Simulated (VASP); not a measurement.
# LaCr2Si2C (P4/mmm) in VASP: single point with BLYP+D3(BJ)

Aim: the single point of LaCr2Si2C with BLYP+D3(BJ).

Everything below comes from runs of VASP 6.6.1. Logs are shortened: lines on timing, memory, paths and dates and some standing lists are left out, and cuts for length are marked.

**1. The cell of the first run**

It takes space group P4/mmm (No. 123, tetragonal). Conventional cell: a = 3.986 Å, b = 3.986 Å, c = 5.376 Å, α = 90.00°, β = 90.00°, γ = 90.00°. La (site symmetry 4/mmm) has 2 C at 2.69 Å and 8 Si at 3.09 Å and 8 Cr at 3.35 Å within 3.5 Å. Within 2.6 Å of Cr (site symmetry mmm) lie 2 C at 1.99 Å and 4 Si at 2.45 Å. Si (site symmetry 4mm) has 4 Cr at 2.45 Å and 2 Si at 2.53 to 2.85 Å and 4 La at 3.09 Å and 4 C at 3.16 Å within 3.2 Å. C (site symmetry 4/mmm) has 4 Cr at 1.99 Å and 2 La at 2.69 Å within 2.7 Å.

**2. Single point, BLYP+D3(BJ), collinear spin, ferromagnetic start**

INCAR

```
SYSTEM = LaCr2Si2C
PREC     = Accurate       ! precision mode
ENCUT    = 520            ! plane-wave cutoff, eV
EDIFF    = 1E-7           ! SCF threshold, eV
ISMEAR   = 0              ! smearing method
SIGMA    = 0.1            ! smearing width, eV
LREAL    = .FALSE.        ! projectors in reciprocal space
LASPH    = .TRUE.         ! aspherical terms in the spheres
NELM     = 150            ! most SCF steps
ALGO     = Normal         ! electronic algorithm
ISIF     = 2              ! what is computed and relaxed
LWAVE    = .FALSE.        ! write WAVECAR
LCHARG   = .FALSE.        ! write CHGCAR
ISPIN    = 2              ! spin polarisation
MAGMOM   = 0 3 3 0 0 0    ! initial moments
LORBIT   = 11             ! projections on sites
LMAXMIX  = 6              ! l up to which the mixer works
GGA      = B5             ! functional
ALDAX    = 1.0          
AGGAX    = 1.0          
AGGAC    = 1.0          
ALDAC    = 0.0          
IVDW     = 12             ! dispersion correction
VDW_S6   = 1.0          
VDW_S8   = 2.6996       
VDW_A1   = 0.4298       
VDW_A2   = 4.2359       
NBANDS   = 36             ! bands
```

KPOINTS

```
regular mesh
0
G
  8 8 6
  0 0 0
```

POSCAR

```
LaCr2Si2C
1.0
    3.9860958188      0.0000000000      0.0000000000
    0.0000000000      3.9860958188      0.0000000000
    0.0000000000      0.0000000000      5.3761372033
La Cr Si C
1 2 2 1
Direct
    0.0000000000      0.0000000000      0.0000000000
    0.0000000000      0.5000000000      0.5000000000
    0.5000000000      0.0000000000      0.5000000000
    0.5000000000      0.5000000000      0.7646896180
    0.5000000000      0.5000000000      0.2353103820
    0.0000000000      0.0000000000      0.5000000000
```

Potentials or basis: VASP PAW PBE potentials, release 64 (La, Cr_pv, Si, C).

The run is started by

```console
$ cat potpaw_PBE.64/La/POTCAR potpaw_PBE.64/Cr_pv/POTCAR potpaw_PBE.64/Si/POTCAR potpaw_PBE.64/C/POTCAR > POTCAR
$ mpirun -np 1 vasp_std > vasp.out
```

OUTCAR:

```text
SYSTEM = LaCr2Si2C
   PREC = Accurate
   ENCUT = 520
   EDIFF = 1E-7
   ISMEAR = 0
   LREAL = .FALSE.
   LASPH = .TRUE.
   NELM = 150
   ISIF = 2
   ISPIN = 2
   LORBIT = 11
   GGA = B5
   IVDW = 12
 IVDW          = 12

 ion  position               nearest neighbor table
   1  0.000  0.000  0.000-   6 2.69   6 2.69   4 3.09   5 3.09   4 3.09   5 3.09   4 3.09   5 3.09
                             4 3.09   5 3.09   2 3.35   2 3.35   3 3.35   3 3.35   3 3.35   3 3.35
   2  0.000  0.500  0.500-   6 1.99   6 1.99   4 2.45   5 2.45   4 2.45   5 2.45   3 2.82   3 2.82
                             3 2.82   3 2.82   1 3.35   1 3.35   1 3.35   1 3.35
   3  0.500  0.000  0.500-   6 1.99   6 1.99   4 2.45   4 2.45   5 2.45   5 2.45   2 2.82   2 2.82
                             2 2.82   2 2.82   1 3.35   1 3.35   1 3.35   1 3.35
   4  0.500  0.500  0.765-   2 2.45   3 2.45   3 2.45   2 2.45   5 2.53   5 2.85   1 3.09   1 3.09
                             1 3.09   1 3.09
   5  0.500  0.500  0.235-   2 2.45   3 2.45   3 2.45   2 2.45   4 2.53   4 2.85   1 3.09   1 3.09
                             1 3.09   1 3.09
   6  0.000  0.000  0.500-   2 1.99   3 1.99   2 1.99   3 1.99   1 2.69   1 2.69

  LATTYP: Found a simple tetragonal cell.
 ALAT       =     3.9860958188
 C/A-ratio  =     1.3487225214

  Lattice vectors:

 A1 = (   3.9860958188,   0.0000000000,   0.0000000000)
 A2 = (   0.0000000000,   3.9860958188,   0.0000000000)
 A3 = (   0.0000000000,   0.0000000000,   5.3761372033)

Analysis of symmetry for initial positions (statically):
=====================================================================
 Subroutine PRICEL returns:
 Original cell was already a primitive cell.

 Routine SETGRP: Setting up the symmetry group for a
 simple tetragonal supercell.

 Subroutine GETGRP returns: Found 16 space group operations
 (whereof 16 operations were pure point group operations)
 out of a pool of 16 trial point group operations.

The static configuration has the point symmetry D_4h.

Analysis of symmetry for dynamics (positions and initial velocities):
=====================================================================
 Subroutine PRICEL returns:
 Original cell was already a primitive cell.

 Routine SETGRP: Setting up the symmetry group for a
 simple tetragonal supercell.

 Subroutine GETGRP returns: Found 16 space group operations
 (whereof 16 operations were pure point group operations)
 out of a pool of 16 trial point group operations.

The dynamic configuration has the point symmetry D_4h.

Analysis of structural, dynamic, and magnetic symmetry:
=====================================================================
 Subroutine PRICEL returns:
 Original cell was already a primitive cell.

 Routine SETGRP: Setting up the symmetry group for a
 simple tetragonal supercell.

 Subroutine GETGRP returns: Found 16 space group operations
 (whereof 16 operations were pure point group operations)
 out of a pool of 16 trial point group operations.

The overall configuration has the point symmetry D_4h.

 Subroutine INISYM returns: Found 16 space group operations
 (whereof 16 operations are pure point group operations),
 and found     1 'primitive' translations

----------------------------------------------------------------------------------------

                                     Primitive cell

  volume of cell :      85.4212

  direct lattice vectors                    reciprocal lattice vectors
     3.986095819  0.000000000  0.000000000     0.250872043  0.000000000  0.000000000
     0.000000000  3.986095819  0.000000000     0.000000000  0.250872043  0.000000000
     0.000000000  0.000000000  5.376137203     0.000000000  0.000000000  0.186007158

  length of vectors
     3.986095819  3.986095819  5.376137203     0.250872043  0.250872043  0.186007158

  position of ions in fractional coordinates (direct lattice)
     0.000000000  0.000000000  0.000000000
     0.000000000  0.500000000  0.500000000
     0.500000000  0.000000000  0.500000000
     0.500000000  0.500000000  0.764689618
     0.500000000  0.500000000  0.235310382
     0.000000000  0.000000000  0.500000000

  ion indices of the primitive-cell ions
   primitive index   ion index
                 1           1
                 2           2
                 3           3
                 4           4
                 5           5
                 6           6

----------------------------------------------------------------------------------------

 KPOINTS: regular mesh

Automatic generation of k-mesh.
 Grid dimensions read from file:
 generate k-points for:    8    8    6

 Generating k-lattice:

  Cartesian coordinates                     Fractional coordinates (reciprocal lattice)
     0.031359005  0.000000000  0.000000000     0.125000000  0.000000000  0.000000000
     0.000000000  0.031359005  0.000000000     0.000000000  0.125000000  0.000000000
     0.000000000  0.000000000  0.031001193     0.000000000  0.000000000  0.166666667

  Length of vectors
     0.031359005  0.031359005  0.031001193

  Shift w.r.t. Gamma in fractional coordinates (k-lattice)
     0.000000000  0.000000000  0.000000000

 Subroutine IBZKPT returns following result:
 ===========================================

 Found     60 irreducible k-points:

 Following reciprocal coordinates:
            Coordinates               Weight
  0.000000  0.000000  0.000000      1.000000
  0.125000  0.000000  0.000000      4.000000
  0.250000  0.000000  0.000000      4.000000
  0.375000  0.000000  0.000000      4.000000
  0.500000  0.000000  0.000000      2.000000
  0.125000  0.125000  0.000000      4.000000
[... 16 lines left out ...]
  0.375000  0.125000  0.166667     16.000000
  0.500000  0.125000  0.166667      8.000000
 [... further k-points ...]
   k-points           NKPTS =     60   k-points in BZ     NKDIM =     60   number of bands    NBANDS=     36
   number of dos      NEDOS =    301   number of ions     NIONS =      6
   total plane-waves  NPLWV =  36000
   dimension x,y,z NGX =    30 NGY =   30 NGZ =   40
   dimension x,y,z NGXF=    60 NGYF=   60 NGZF=   80
   ions per type =               1   2   2   1
   NGX,Y,Z   is equivalent  to a cutoff of  12.51, 12.51, 12.37 a.u.
   NGXF,Y,Z  is equivalent  to a cutoff of  25.02, 25.02, 24.74 a.u.
 SYSTEM =  LaCr2Si2C
   PREC   = accura    normal or accurate (medium, high low for compatibility)
   ISTART =      0    job   : 0-new  1-cont  2-samecut
   ICHARG =      2    charge: 1-file 2-atom 10-const
   ISPIN  =      2    spin polarized calculation?
   LNONCOLLINEAR =      F non collinear calculations
   LSORBIT =      F    spin-orbit coupling
   LASPH  =      T    aspherical Exc in radial PAW
   ENCUT  =  520.0 eV  38.22 Ry    6.18 a.u.   7.41  7.41 10.00*2*pi/ulx,y,z
   NELM   =    150;   NELMIN=  2; NELMDL= -5     # of ELM steps
   EDIFF  = 0.1E-06   stopping-criterion for ELM
   LREAL  =      F    real-space projection
   EDIFFG = 0.1E-05   stopping-criterion for IOM
   NSW    =      0    number of steps for IOM
   IBRION =     -1    ionic relax: 0-MD 1-quasi-New 2-CG
   NFREE  =      0    steps in history (QN), initial steepest desc. (CG)
   ISIF   =      2    stress and relaxation
   ISYM   =      2    0-nonsym 1-usesym 2-fastsym
   POTIM  = 0.5000    time-step for ionic-motion
   TEBEG  =    0.0;   TEEND  =   0.0 temperature during run
   PSTRESS=    0.0 pullay stress
   NELECT =      47.0000    total number of electrons
   NUPDOWN=      -1.0000    fix difference up-down
   EMIN   =  10.00;   EMAX   =-10.00  energy-range for DOS
   EFERMI =   0.00;   METHOD = LEGACY
   ISMEAR =     0;   SIGMA  =   0.10  broadening in eV -4-tet -1-fermi 0-gaus
   EFERMI_NEDOS =   21; number of points for ismear=-14 and -15
   IALGO  =     38    algorithm
   IMIX   =      4    mixing-type and parameters
     AMIX     =   0.40;   BMIX     =  1.00
     AMIX_MAG =   1.60;   BMIX_MAG =  1.00
  volume/ion in A,a.u.               =      14.24        96.08
  Fermi-wavevector in a.u.,A,eV,Ry     =   1.341484  2.535037 24.484765  1.799579
  Thomas-Fermi vector in A             =   2.469714
   LORBIT       =     11    0 simple, 1 ext, 2 COOP (PROOUT), +10 PAW based schemes
   GGA     = B5    functional components
   LHFCALC =     F    Hartree Fock is set to
   AEXX    =    0.0000 exact exchange contribution
   IVDW    =    12    specifies the selected vdW correction
   LEPSILON=     F    determine dielectric tensor
   LRPA    =     F    only Hartree local field effects (RPA)
 spin polarized calculation
 Gauss-broadening in eV      SIGMA  =   0.10
  energy-cutoff  :      520.00
  volume of cell :       85.42
 maximum number of plane-waves:      2348
 NGX is ok and might be reduce to    30
   NGX = 15   NGY = 15   NGZ = 19

 number of electron      47.0000018 magnetization       0.7261116

 Free energy of the ion-electron system (eV)
  ---------------------------------------------------
  ext. energy  EPLUGINS =         0.00000000
  ---------------------------------------------------
  free energy    TOTEN  =       -40.30189333 eV

  energy without entropy =      -40.28454497  energy(sigma->0) =      -40.29321915

 E-fermi :  10.7652     XC(G=0): -11.2358

 val. band max:       10.7596961660   @ k =   0.1250   0.0000   0.0000
 cond. band min:      10.7735875075   @ k =   0.5000   0.2500   0.1667
 fundamental gap:      0.0138913415
 Fermi energy:        10.7651614837

 spin component 1

 k-point     1 :       0.0000    0.0000    0.0000
  band No.  band energies     occupation
      1     -32.4817      1.00000
      2     -32.4817      1.00000
      3     -32.3193      1.00000
      4     -32.2770      1.00000
      5     -32.1134      1.00000
      6     -32.1134      1.00000
[... 27 lines left out ...]
     34      14.0351      0.00000
     35      14.0556      0.00000
[... 843 lines left out ...]
      5     -32.1799      1.00000
      6     -32.0969      1.00000
[... 27 lines left out ...]
     34      13.8325      0.00000
     35      13.9827      0.00000

 [... further k-points ...]

 spin component 2

 k-point     1 :       0.0000    0.0000    0.0000
  band No.  band energies     occupation
      1     -32.0506      1.00000
      2     -32.0506      1.00000
      3     -31.7932      1.00000
      4     -31.7932      1.00000
      5     -31.7756      1.00000
      6     -31.7319      1.00000
[... 27 lines left out ...]
     34      14.0458      0.00000
     35      14.0458      0.00000
[... 843 lines left out ...]
      5     -31.7532      1.00000
      6     -31.7531      1.00000
[... 27 lines left out ...]
     34      13.8642      0.00000
     35      14.0069      0.00000

 [... further k-points ...]

 [bands above 35 left out]

------------------------ aborting loop because EDIFF is reached ----------------------------------------

 Edisp (eV)   -5.93790

 E8    (eV) :    -4.4505

  FORCE on cell =-STRESS in cart. coord.  units (eV):
  Direction    XX          YY          ZZ          XY          YZ          ZX
  --------------------------------------------------------------------------------------
  -------------------------------------------------------------------------------------
  Total       0.13777     0.13777     0.01365     0.00000     0.00000     0.00000
  in kB       2.58413     2.58413     0.25598     0.00000     0.00000     0.00000
  external pressure =        1.81 kB  Pullay stress =        0.00 kB

 VOLUME and BASIS-vectors are now :
 -----------------------------------------------------------------------------
  energy-cutoff  :      520.00
  volume of cell :       85.42
      direct lattice vectors                 reciprocal lattice vectors
     3.986095819  0.000000000  0.000000000     0.250872043  0.000000000  0.000000000
     0.000000000  3.986095819  0.000000000     0.000000000  0.250872043  0.000000000
     0.000000000  0.000000000  5.376137203     0.000000000  0.000000000  0.186007158

 POSITION                                       TOTAL-FORCE (eV/Angst)
 -----------------------------------------------------------------------------------
      0.00000      0.00000      0.00000        -0.000000     -0.000000      0.000000
      0.00000      1.99305      2.68807        -0.000000     -0.000000      0.000000
      1.99305      0.00000      2.68807        -0.000000     -0.000000      0.000000
      1.99305      1.99305      4.11108        -0.000000      0.000000      0.013961
      1.99305      1.99305      1.26506         0.000000      0.000000     -0.013961
      0.00000      0.00000      2.68807        -0.000000     -0.000000      0.000000
 -----------------------------------------------------------------------------------
    total drift:                                0.000000     -0.000000     -0.000000

  FREE ENERGIE OF THE ION-ELECTRON SYSTEM (eV)
  ---------------------------------------------------
  free  energy   TOTEN  =       -46.2397900743 eV

  energy  without entropy=      -46.2224417138  energy(sigma->0) =      -46.23111589

 total charge

# of ion       s       p       d       f       tot
--------------------------------------------------
    1        2.012   5.678   0.841   0.208   8.739
    2        0.327   6.393   4.380   0.000  11.100
    3        0.327   6.393   4.380   0.000  11.100
    4        0.782   0.938   0.000   0.000   1.721
    5        0.782   0.938   0.000   0.000   1.721
    6        0.915   1.490   0.000   0.000   2.405
--------------------------------------------------
tot          5.145  21.831   9.601   0.208  36.785

 magnetization (x)

# of ion       s       p       d       f       tot
--------------------------------------------------
    1       -0.001  -0.003  -0.017   0.001  -0.020
    2        0.002   0.002   0.424   0.000   0.428
    3        0.002   0.002   0.424   0.000   0.428
    4       -0.003  -0.011   0.000   0.000  -0.015
    5       -0.003  -0.011   0.000   0.000  -0.015
    6       -0.005  -0.044   0.000   0.000  -0.048
--------------------------------------------------
tot         -0.008  -0.066   0.831   0.001   0.758
```

Wall time 15 min (1 thread of Intel Xeon Platinum 8259CL at 2.50GHz (Skylake/Cascade Lake), shared host); peak memory 0.45 GiB.

Results:

| Property | Result |
| --- | --- |
| Free energy | -46.2398 eV |
| Pressure | 0.2 GPa |
| Largest force | 0.014 eV/Å |
| Net moment | 0.73 μB per cell |
| Site moments | La -0.02; Cr +0.43; Si -0.01; C -0.05 μB |
| Valence electrons inside the program's atomic spheres | La 8.74; Cr 11.10; Si 1.72; C 2.40 |
| Dispersion energy per atom | -0.990 eV |

Forces on the atoms (eV/Å):
```
La   0.000  0.000  0.000
Cr   0.000  0.000  0.000
Cr   0.000  0.000  0.000
Si   0.000  0.000  0.014
Si   0.000  0.000 -0.014
C    0.000  0.000  0.000
```

Stress tensor (GPa, compression positive):
```
0.26 0.00 0.00
0.00 0.26 0.00
0.00 0.00 0.03
```

Levels at points of the mesh, in eV from the Fermi level:
Spin up:
| k point | band 21 | band 22 | band 23 | band 24 | band 25 | band 26 | band 27 | band 28 |
| --- | --- | --- | --- | --- | --- | --- | --- | --- |
| (0.00, 0.00, 0.00) | -0.89 | -0.63 | -0.27 | -0.27 | 0.35 | 0.50 | 0.50 | 1.54 |
| (0.50, 0.00, 0.00) | -1.36 | -0.90 | -0.63 | -0.12 | 0.14 | 0.32 | 0.82 | 1.68 |
| (0.50, 0.50, 0.00) | -2.32 | -0.92 | -0.92 | 0.04 | 0.13 | 1.50 | 1.58 | 1.58 |
| (0.00, 0.00, 0.50) | -0.66 | -0.65 | -0.30 | -0.30 | 0.39 | 1.30 | 1.54 | 1.71 |
| (0.50, 0.00, 0.50) | -2.10 | -1.89 | -0.92 | -0.56 | 0.72 | 1.27 | 1.72 | 1.78 |
| (0.50, 0.50, 0.50) | -1.29 | -1.18 | -1.18 | 0.02 | 0.12 | 1.38 | 1.61 | 1.61 |
Spin down:
```csv
k point,band 19,band 20,band 21,band 22,band 23,band 24,band 25,band 26,band 27,band 28
"(0.00, 0.00, 0.00)",-2.13,-1.80,-0.76,-0.70,0.27,0.27,0.47,0.47,0.64,1.81
"(0.50, 0.00, 0.00)",-2.82,-1.98,-0.87,-0.65,-0.42,0.01,0.36,0.40,0.97,2.00
"(0.50, 0.50, 0.00)",-2.87,-2.32,-2.32,-0.66,-0.66,0.40,0.83,1.70,1.81,1.81
"(0.00, 0.00, 0.50)",-2.10,-2.08,-0.67,-0.46,0.28,0.28,0.72,1.24,1.67,1.67
"(0.50, 0.00, 0.50)",-2.55,-2.08,-1.99,-1.75,-0.33,-0.27,0.90,1.78,1.82,1.86
"(0.50, 0.50, 0.50)",-2.47,-1.29,-1.29,-0.92,-0.92,0.38,0.83,1.35,1.87,1.87
```

Caveat: the PAW data sets were made with another functional, which shifts forces and pressure a little; spin-orbit coupling is left out, which moves the levels of the heavy elements.
